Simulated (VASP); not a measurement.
# Zn16HO16 (a cell with a defect) in VASP: a series of runs, part 3 of 3

VASP 6.6.1. Earlier steps stand in the parts before.

### Step 5. Single point, HSE06

POSCAR reads:

```
Zn16HO16
1.0
    6.5590399400      0.0000000000      0.0000000000
   -3.2795199700      5.6802952100      0.0000000000
    0.0000000000      0.0000000000     10.5865021100
Zn O H
16 16 1
Direct
    0.1662286340      0.3325417710      0.2509164850
    0.3162044720      0.1580671840     -0.0073163330
    0.1695924240      0.3393932070      0.7500102150
    0.3148721460      0.1574237210      0.5105722280
    0.1662162730      0.8336013830      0.2509243840
    0.3332193110      0.6665727090      0.0047677300
    0.1696008820      0.8301546870      0.7500235970
    0.3331800420      0.6665717630      0.4977075840
    0.6666411340      0.3332452720      0.1702632930
    0.8417553050      0.1580391860     -0.0073550500
    0.6665259590      0.3332409550      0.7579564520
    0.8422668440      0.1574773970      0.5105031970
    0.6672571780      0.8335822800      0.2509092200
    0.8417389220      0.6836199200     -0.0073381360
    0.6603859780      0.8301767860      0.7499962470
    0.8422938000      0.6848171980      0.5105369630
    0.3278754740      0.1638941620      0.1831000270
    0.1646292790      0.3294893990      0.4390524980
    0.3347981310      0.1673727630      0.6955516900
    0.1690536730      0.3382044510      0.9358886830
    0.3332179650      0.6665745970      0.1923645250
    0.1646350370      0.8351096580      0.4390614400
    0.3331950850      0.6665749460      0.6834058860
    0.1690401890      0.8307703340      0.9359029980
    0.8359834090      0.1638313380      0.1830437710
    0.6664335470      0.3332393170      0.4658887250
    0.8323792470      0.1673961930      0.6955002920
    0.6665721550      0.3332420310      0.9554478240
    0.8359525660      0.6720069300      0.1830698960
    0.6702644950      0.8351199690      0.4390455780
    0.8323884570      0.6649529360      0.6955257760
    0.6615804180      0.8307481280      0.9358739490
    0.6661662080      0.3332324090      0.3618031250
```

INCAR.step1 reads:

```
SYSTEM = Zn16HO16
ALGO = Normal
EDIFF = 1E-5
ENCUT = 520
GGA = PE
ISIF = 2
ISMEAR = -1
LASPH = .True.
LCHARG = .False.
LREAL = Auto
LUSENCCL = .False.
LWAVE = .True.
NBANDS = 166
NELECT = 288.0
NELM = 80
PREC = Accurate
SIGMA = 0.01
```

INCAR.step2 reads:

```
SYSTEM = Zn16HO16
ALGO = Normal
EDIFF = 1E-7
ENCUT = 520
GGA = PE
HFSCREEN = 0.2079
ISIF = 2
ISMEAR = -1
ISTART = 1
LASPH = .True.
LCHARG = .False.
LHFCALC = .True.
LREAL = Auto
LUSENCCL = .False.
LWAVE = .False.
NBANDS = 166
NELECT = 288.0
NELM = 80
PREC = Accurate
PRECFOCK = Fast
SIGMA = 0.01
```

KPOINTS reads:

```
k-points
0
Gamma
  1 1 1
  0 0 0
```

Potentials or basis: VASP PAW PBE potentials, release 64 (Zn, O, H).

The run is started by

```
$ cat potpaw_PBE.64/Zn/POTCAR potpaw_PBE.64/O/POTCAR potpaw_PBE.64/H/POTCAR > POTCAR
$ cp INCAR.step1 INCAR
$ mpirun -np 1 vasp_gam > vasp.out
$ cp INCAR.step2 INCAR
$ mpirun -np 1 vasp_gam > vasp.out
```

OUTCAR:

```text
SYSTEM = Zn16HO16
   EDIFF = 1E-7
   ENCUT = 520
   GGA = PE
   HFSCREEN = 0.2079
   ISIF = 2
   ISMEAR = -1
   ISTART = 1
   LASPH = .True.
   LHFCALC = .True.
   LREAL = Auto
   NELECT = 288.0
   NELM = 80
   PREC = Accurate
   PRECFOCK = Fast

 ion  position               nearest neighbor table
   1  0.166  0.333  0.251-  18 1.99  21 2.00  25 2.01  17 2.01
   2  0.316  0.158  0.993-  24 1.96  20 1.96  17 2.02  28 2.03   9 2.74
   3  0.170  0.339  0.750-  20 1.97  23 1.99  19 2.00  27 2.00
   4  0.315  0.157  0.511-  19 1.96  22 1.98  18 1.98  26 2.05
   5  0.166  0.834  0.251-  22 1.99  21 2.00  29 2.01  17 2.01
   6  0.333  0.667  0.005-  21 1.99  24 2.00  20 2.00  32 2.00
   7  0.170  0.830  0.750-  24 1.97  23 1.99  19 2.00  31 2.00
   8  0.333  0.667  0.498-  23 1.97  22 2.01  18 2.01  30 2.01
   9  0.667  0.333  0.170-  25 1.93  29 1.93  17 1.93  28 2.27  10 2.74  14 2.74   2 2.74
  10  0.842  0.158  0.993-  20 1.96  32 1.96  25 2.02  28 2.03   9 2.74
  11  0.667  0.333  0.758-  19 2.00  31 2.00  27 2.00  28 2.09
  12  0.842  0.157  0.511-  27 1.96  18 1.98  30 1.98  26 2.05
  13  0.667  0.834  0.251-  30 1.99  21 2.00  25 2.01  29 2.01
  14  0.842  0.684  0.993-  24 1.96  32 1.96  29 2.02  28 2.03   9 2.74
  15  0.660  0.830  0.750-  32 1.97  23 1.99  31 2.00  27 2.00
  16  0.842  0.685  0.511-  31 1.96  22 1.98  30 1.98  26 2.05
  17  0.328  0.164  0.183-   9 1.93   1 2.01   5 2.01   2 2.02
  18  0.165  0.329  0.439-  12 1.98   4 1.98   1 1.99   8 2.01
  19  0.335  0.167  0.696-   4 1.96  11 2.00   7 2.00   3 2.00
  20  0.169  0.338  0.936-  10 1.96   2 1.96   3 1.97   6 2.00
  21  0.333  0.667  0.192-   6 1.99   1 2.00   5 2.00  13 2.00
  22  0.165  0.835  0.439-  16 1.98   4 1.98   5 1.99   8 2.01
  23  0.333  0.667  0.683-   8 1.97  15 1.99   3 1.99   7 1.99
  24  0.169  0.831  0.936-  14 1.96   2 1.96   7 1.97   6 2.00
  25  0.836  0.164  0.183-   9 1.93  13 2.01   1 2.01  10 2.02
  26  0.666  0.333  0.466-  33 1.10   4 2.05  16 2.05  12 2.05
  27  0.832  0.167  0.696-  12 1.96  11 2.00  15 2.00   3 2.00
  28  0.667  0.333  0.955-   2 2.03  14 2.03  10 2.03  11 2.09   9 2.27
  29  0.836  0.672  0.183-   9 1.93  13 2.01   5 2.01  14 2.02
  30  0.670  0.835  0.439-  12 1.98  16 1.98  13 1.99   8 2.01
  31  0.832  0.665  0.696-  16 1.96  11 2.00  15 2.00   7 2.00
  32  0.662  0.831  0.936-  10 1.96  14 1.96  15 1.97   6 2.00
  33  0.666  0.333  0.362-  26 1.10

  LATTYP: Found a hexagonal cell.
 ALAT       =     6.5590399400
 C/A-ratio  =     1.6140322680

  Lattice vectors:

 A1 = (   6.5590399400,   0.0000000000,   0.0000000000)
 A2 = (  -3.2795199700,   5.6802952100,   0.0000000000)
 A3 = (   0.0000000000,   0.0000000000,  10.5865021100)

Analysis of symmetry for initial positions (statically):
=====================================================================
 Subroutine PRICEL returns:
 Original cell was already a primitive cell.

 Routine SETGRP: Setting up the symmetry group for a
 hexagonal supercell.

 Subroutine GETGRP returns: Found  1 space group operations
 (whereof  1 operations were pure point group operations)
 out of a pool of 24 trial point group operations.

The static configuration has the point symmetry C_1 .

Analysis of symmetry for dynamics (positions and initial velocities):
=====================================================================
 Subroutine PRICEL returns:
 Original cell was already a primitive cell.

 Routine SETGRP: Setting up the symmetry group for a
 hexagonal supercell.

[... 130 lines left out ...]
   NGX,Y,Z   is equivalent  to a cutoff of  12.67, 12.67, 12.56 a.u.
   NGXF,Y,Z  is equivalent  to a cutoff of  25.35, 25.35, 25.13 a.u.
 SYSTEM =  Zn16HO16
   PREC   = accura    normal or accurate (medium, high low for compatibility)
   ISTART =      1    job   : 0-new  1-cont  2-samecut
   ICHARG =      0    charge: 1-file 2-atom 10-const
   ISPIN  =      1    spin polarized calculation?
   LNONCOLLINEAR =      F non collinear calculations
   LSORBIT =      F    spin-orbit coupling
   LASPH  =      T    aspherical Exc in radial PAW
   ENCUT  =  520.0 eV  38.22 Ry    6.18 a.u.  12.20 12.20 19.68*2*pi/ulx,y,z
   NELM   =     80;   NELMIN=  2; NELMDL=  0     # of ELM steps
   EDIFF  = 0.1E-06   stopping-criterion for ELM
   LREAL  =      T    real-space projection
   EDIFFG = 0.1E-05   stopping-criterion for IOM
   NSW    =      0    number of steps for IOM
   IBRION =     -1    ionic relax: 0-MD 1-quasi-New 2-CG
   NFREE  =      0    steps in history (QN), initial steepest desc. (CG)
   ISIF   =      2    stress and relaxation
   ISYM   =      3    0-nonsym 1-usesym 2-fastsym
   POTIM  = 0.5000    time-step for ionic-motion
   TEBEG  =    0.0;   TEEND  =   0.0 temperature during run
   PSTRESS=    0.0 pullay stress
   NELECT =     288.0000    total number of electrons
   NUPDOWN=      -1.0000    fix difference up-down
   EMIN   =  10.00;   EMAX   =-10.00  energy-range for DOS
   EFERMI =   0.00;   METHOD = LEGACY
   ISMEAR =    -1;   SIGMA  =   0.01  broadening in eV -4-tet -1-fermi 0-gaus
   EFERMI_NEDOS =   21; number of points for ismear=-14 and -15
   IALGO  =     38    algorithm
   IMIX   =      1    mixing-type and parameters
     AMIX     =   0.40;   BMIX     =  1.00
     AMIX_MAG =   1.60;   BMIX_MAG =  1.00
  volume/ion in A,a.u.               =      11.95        80.66
  Fermi-wavevector in a.u.,A,eV,Ry     =   1.474182  2.785800 29.568352  2.173213
  Thomas-Fermi vector in A             =   2.588984
   LORBIT       =      0    0 simple, 1 ext, 2 COOP (PROOUT), +10 PAW based schemes
   GGA     = PE    functional components
   LHFCALC =     T    Hartree Fock is set to
   PRECFOCK=fast      Normal, Fast or Accurate (Low or Medium for compatibility)
   ENCUT4O =  -1.0   cutoff for four orbital integrals eV
   NKREDX  =     1    reduce k-point grid by
   NKREDY  =     1    reduce k-point grid by
   NKREDZ  =     1    reduce k-point grid by
   AEXX    =    0.2500 exact exchange contribution
   HFSCREEN=    0.2079 screening length (either q_TF or 0.3 A-1)
   HFSCREENC=   0.2079 screening length for correlation (either q_TF or 0.3 A-1)
   ENCUTFOCK=  -1.0 apply spherical cutoff to Coloumb kernel
   IVDW    =     0    specifies the selected vdW correction
   LEPSILON=     F    determine dielectric tensor
   LRPA    =     F    only Hartree local field effects (RPA)
 non-spin polarized calculation
  energy-cutoff  :      520.00
  volume of cell :      394.42
 maximum number of plane-waves:      5306
 NGX is ok and might be reduce to    50
  NGX = 28; NGY = 28; NGZ = 42

 number of electron     288.0000097 magnetization

 Free energy of the ion-electron system (eV)
  ---------------------------------------------------
  ext. energy  EPLUGINS =         0.00000000
  ---------------------------------------------------
  free energy    TOTEN  =      -182.95211812 eV

  energy without entropy =     -182.95211812  energy(sigma->0) =     -182.95211812

 E-fermi :   0.1048     XC(G=0):  -8.7112

 val. band max:       -0.2215679140   @ k =   0.0000   0.0000   0.0000
 cond. band min:       2.2343303375   @ k =   0.0000   0.0000   0.0000
 fundamental gap:      2.4558982515
 Fermi energy:         0.1048034640

 k-point     1 :       0.0000    0.0000    0.0000
  band No.  band energies     occupation
      1     -20.5792      2.00000
      2     -19.3547      2.00000
      3     -18.9973      2.00000
      4     -18.9507      2.00000
      5     -18.7243      2.00000
      6     -18.7242      2.00000
[... 148 lines left out ...]
    155       7.3779      0.00000
    156       7.5391      0.00000
 [bands above 156 left out]

------------------------ aborting loop because EDIFF is reached ----------------------------------------

  FORCE on cell =-STRESS in cart. coord.  units (eV):
  Direction    XX          YY          ZZ          XY          YZ          ZX
  --------------------------------------------------------------------------------------
  -------------------------------------------------------------------------------------
  Total       -2.7738040     -2.7836930    -15.9936830     -0.0063025     -0.0004140     -0.0230186
  in kB      -11.2673731    -11.3075429    -64.9673862     -0.0256012     -0.0016815     -0.0935030
  external PRESSURE =     -29.1807674 kB  Pullay stress =       0.0000000 kB

 VOLUME and BASIS-vectors are now :
 -----------------------------------------------------------------------------
  energy-cutoff  :      520.00
  volume of cell :      394.42
      direct lattice vectors                 reciprocal lattice vectors
     6.559039940  0.000000000  0.000000000     0.152461337  0.088023594 -0.000000000
    -3.279519970  5.680295210  0.000000000     0.000000000  0.176047188  0.000000000
     0.000000000  0.000000000 10.586502110     0.000000000 -0.000000000  0.094459907

 POSITION                                       TOTAL-FORCE (eV/Angst)
 -----------------------------------------------------------------------------------
     -0.00028      1.88894      2.65633        -0.000276      0.011266      0.046699
      1.55561      0.89787     10.50905        -0.005381     -0.003026     -0.020781
     -0.00068      1.92785      7.93998         0.000016     -0.000588     -0.026893
      1.54898      0.89421      5.40517         0.042621      0.024628     -0.054481
     -1.64359      4.73510      2.65641         0.009846     -0.005760      0.046614
     -0.00044      3.78633      0.05047         0.000077      0.000202      0.006647
[... 25 lines left out ...]
      1.61488      4.71889      9.90763        -0.020169     -0.011378      0.011542
      3.27657      1.89286      3.83023         0.006426      0.000075      4.532191
 -----------------------------------------------------------------------------------
    total drift:                                0.001200      0.001681     -0.003256

  FREE ENERGIE OF THE ION-ELECTRON SYSTEM (eV)
  ---------------------------------------------------
  free  energy   TOTEN  =      -182.9521181166 eV

  energy  without entropy=     -182.9521181166  energy(sigma->0) =     -182.95211812
```

Wall time 7.5 min (1 × NVIDIA H100 80GB with 1 thread of AMD EPYC 7R13 (Zen 3), shared host); peak memory 1.4 GiB.

What came out:

```
Free energy   : -182.9521 eV
Largest force : 4.532 eV/Å
```

Forces in eV/Å, atoms in the order of the input:
```
Zn   0.000  0.011  0.047
Zn  -0.005 -0.003 -0.021
Zn   0.000 -0.001 -0.027
Zn   0.043  0.025 -0.054
Zn   0.010 -0.006  0.047
Zn   0.000  0.000  0.007
Zn   0.000  0.000 -0.027
Zn   0.000  0.000 -0.023
Zn   0.000  0.000 -0.081
Zn   0.005 -0.003 -0.021
Zn   0.000  0.000  0.001
Zn  -0.042  0.024 -0.054
Zn  -0.010 -0.006  0.047
Zn   0.000  0.006 -0.020
Zn   0.000  0.000 -0.027
Zn   0.000 -0.049 -0.054
O   -0.015 -0.009  0.014
O   -0.001  0.017 -0.044
O   -0.002 -0.001  0.036
O    0.000  0.024  0.012
O    0.001  0.001 -0.018
O    0.014 -0.009 -0.044
O    0.000  0.000  0.016
O    0.021 -0.012  0.012
O    0.014 -0.009  0.014
O   -0.006  0.000 -4.331
O    0.002 -0.001  0.036
O    0.000  0.000  0.008
O    0.000  0.017  0.014
O   -0.015 -0.008 -0.043
O    0.000  0.003  0.036
O   -0.020 -0.011  0.012
H    0.006  0.000  4.532
```

Caveat: the k points lie up to 1.11 Å⁻¹ apart, too coarse for converged energies, forces and pressures; the cell carries a net charge on a neutralising background, which shifts energy and pressure; the cell is charged against a uniform background, so pressure and absolute levels hang on convention; the PAW data sets were made with another functional, which shifts forces and pressure a little.

### Step 6. Single point, HSE06

POSCAR: that of step 5 with these lines changed.

```diff
@@ -33,3 +33,3 @@
     0.8359834090      0.1638313380      0.1830437710
-    0.6664335470      0.3332393170      0.4658887250
+    0.6664366560      0.3332393970      0.4670863130
     0.8323792470      0.1673961930      0.6955002920
@@ -40,2 +40,2 @@
     0.6615804180      0.8307481280      0.9358739490
-    0.6661662080      0.3332324090      0.3618031250
+    0.6661194090      0.3332312100      0.3421426930
```

INCAR.step1 reads:

```
SYSTEM = Zn16HO16
PREC = Accurate
ENCUT = 520
EDIFF = 1E-5
ISMEAR = -1
SIGMA = 0.01
LREAL = Auto
LASPH = .TRUE.
NELM = 60
ALGO = Normal
ISIF = 2
LWAVE = .TRUE.
LCHARG = .FALSE.
NBANDS = 166
GGA = PE
NELECT = 288.0
LUSENCCL = .FALSE.
```

INCAR.step2 reads:

```
SYSTEM = Zn16HO16
PREC = Accurate
ENCUT = 520
EDIFF = 1E-6
ISMEAR = -1
SIGMA = 0.01
LREAL = Auto
LASPH = .TRUE.
NELM = 60
ALGO = Normal
ISIF = 2
LWAVE = .FALSE.
LCHARG = .FALSE.
GGA = PE
LHFCALC = .TRUE.
HFSCREEN = 0.2079
PRECFOCK = Fast
NBANDS = 166
ISTART = 1
NELECT = 288.0
LUSENCCL = .FALSE.
```

KPOINTS reads:

```
Automatic mesh
0
G
  1 1 1
  0 0 0
```

Potentials or basis: VASP PAW PBE potentials, release 64 (Zn, O, H).

The run is started by

```
$ cat potpaw_PBE.64/Zn/POTCAR potpaw_PBE.64/O/POTCAR potpaw_PBE.64/H/POTCAR > POTCAR
$ cp INCAR.step1 INCAR
$ mpirun -np 1 vasp_gam > vasp.out
$ cp INCAR.step2 INCAR
$ mpirun -np 1 vasp_gam > vasp.out
```

Wall time 6.3 min (1 × NVIDIA H100 80GB with 1 thread of AMD EPYC 7R13 (Zen 3), shared host); peak memory 1.4 GiB.

It converged, with:

```yaml
Free_energy: -181.7268 eV
Largest_force: 5.985 eV/Å
```

Forces in eV/Å, atoms in the order of the input:
```
Zn  -0.001  0.046  0.138
Zn  -0.019 -0.011 -0.061
Zn   0.000 -0.002 -0.063
Zn   0.142  0.082 -0.155
Zn   0.040 -0.024  0.138
Zn   0.000  0.000  0.006
Zn  -0.002  0.001 -0.063
Zn   0.000  0.000 -0.045
Zn   0.002  0.000 -0.252
Zn   0.019 -0.011 -0.060
Zn   0.000  0.000 -0.066
Zn  -0.141  0.081 -0.155
Zn  -0.040 -0.023  0.138
Zn   0.000  0.022 -0.060
Zn   0.001  0.001 -0.063
Zn   0.000 -0.163 -0.155
O    0.005  0.003 -0.044
O   -0.001  0.016 -0.085
O   -0.008 -0.005  0.088
O    0.000  0.019  0.042
O    0.000  0.001 -0.040
O    0.013 -0.009 -0.085
O    0.000  0.000  0.045
O    0.016 -0.009  0.042
O   -0.005  0.002 -0.044
O   -0.008  0.000 -5.313
O    0.009 -0.005  0.089
O    0.000  0.000  0.098
O    0.000 -0.005 -0.044
O   -0.014 -0.008 -0.085
O    0.000  0.010  0.088
O   -0.016 -0.009  0.041
H    0.007  0.000  5.985
```

Levels at points of the mesh, in eV from the Fermi level:
```
           k point  band 140  band 141  band 142  band 143  band 144  band 145  band 146  band 147  band 148  band 149
(0.00, 0.00, 0.00)     -0.66     -0.66     -0.29     -0.29     -0.29      2.05      4.17      4.92      5.42      6.67
```

Caveat: the k points lie up to 1.11 Å⁻¹ apart, too coarse for converged energies, forces and pressures; the cell carries a net charge on a neutralising background, which shifts energy and pressure; the cell is charged against a uniform background, so pressure and absolute levels hang on convention; the PAW data sets were made with another functional, which shifts forces and pressure a little.
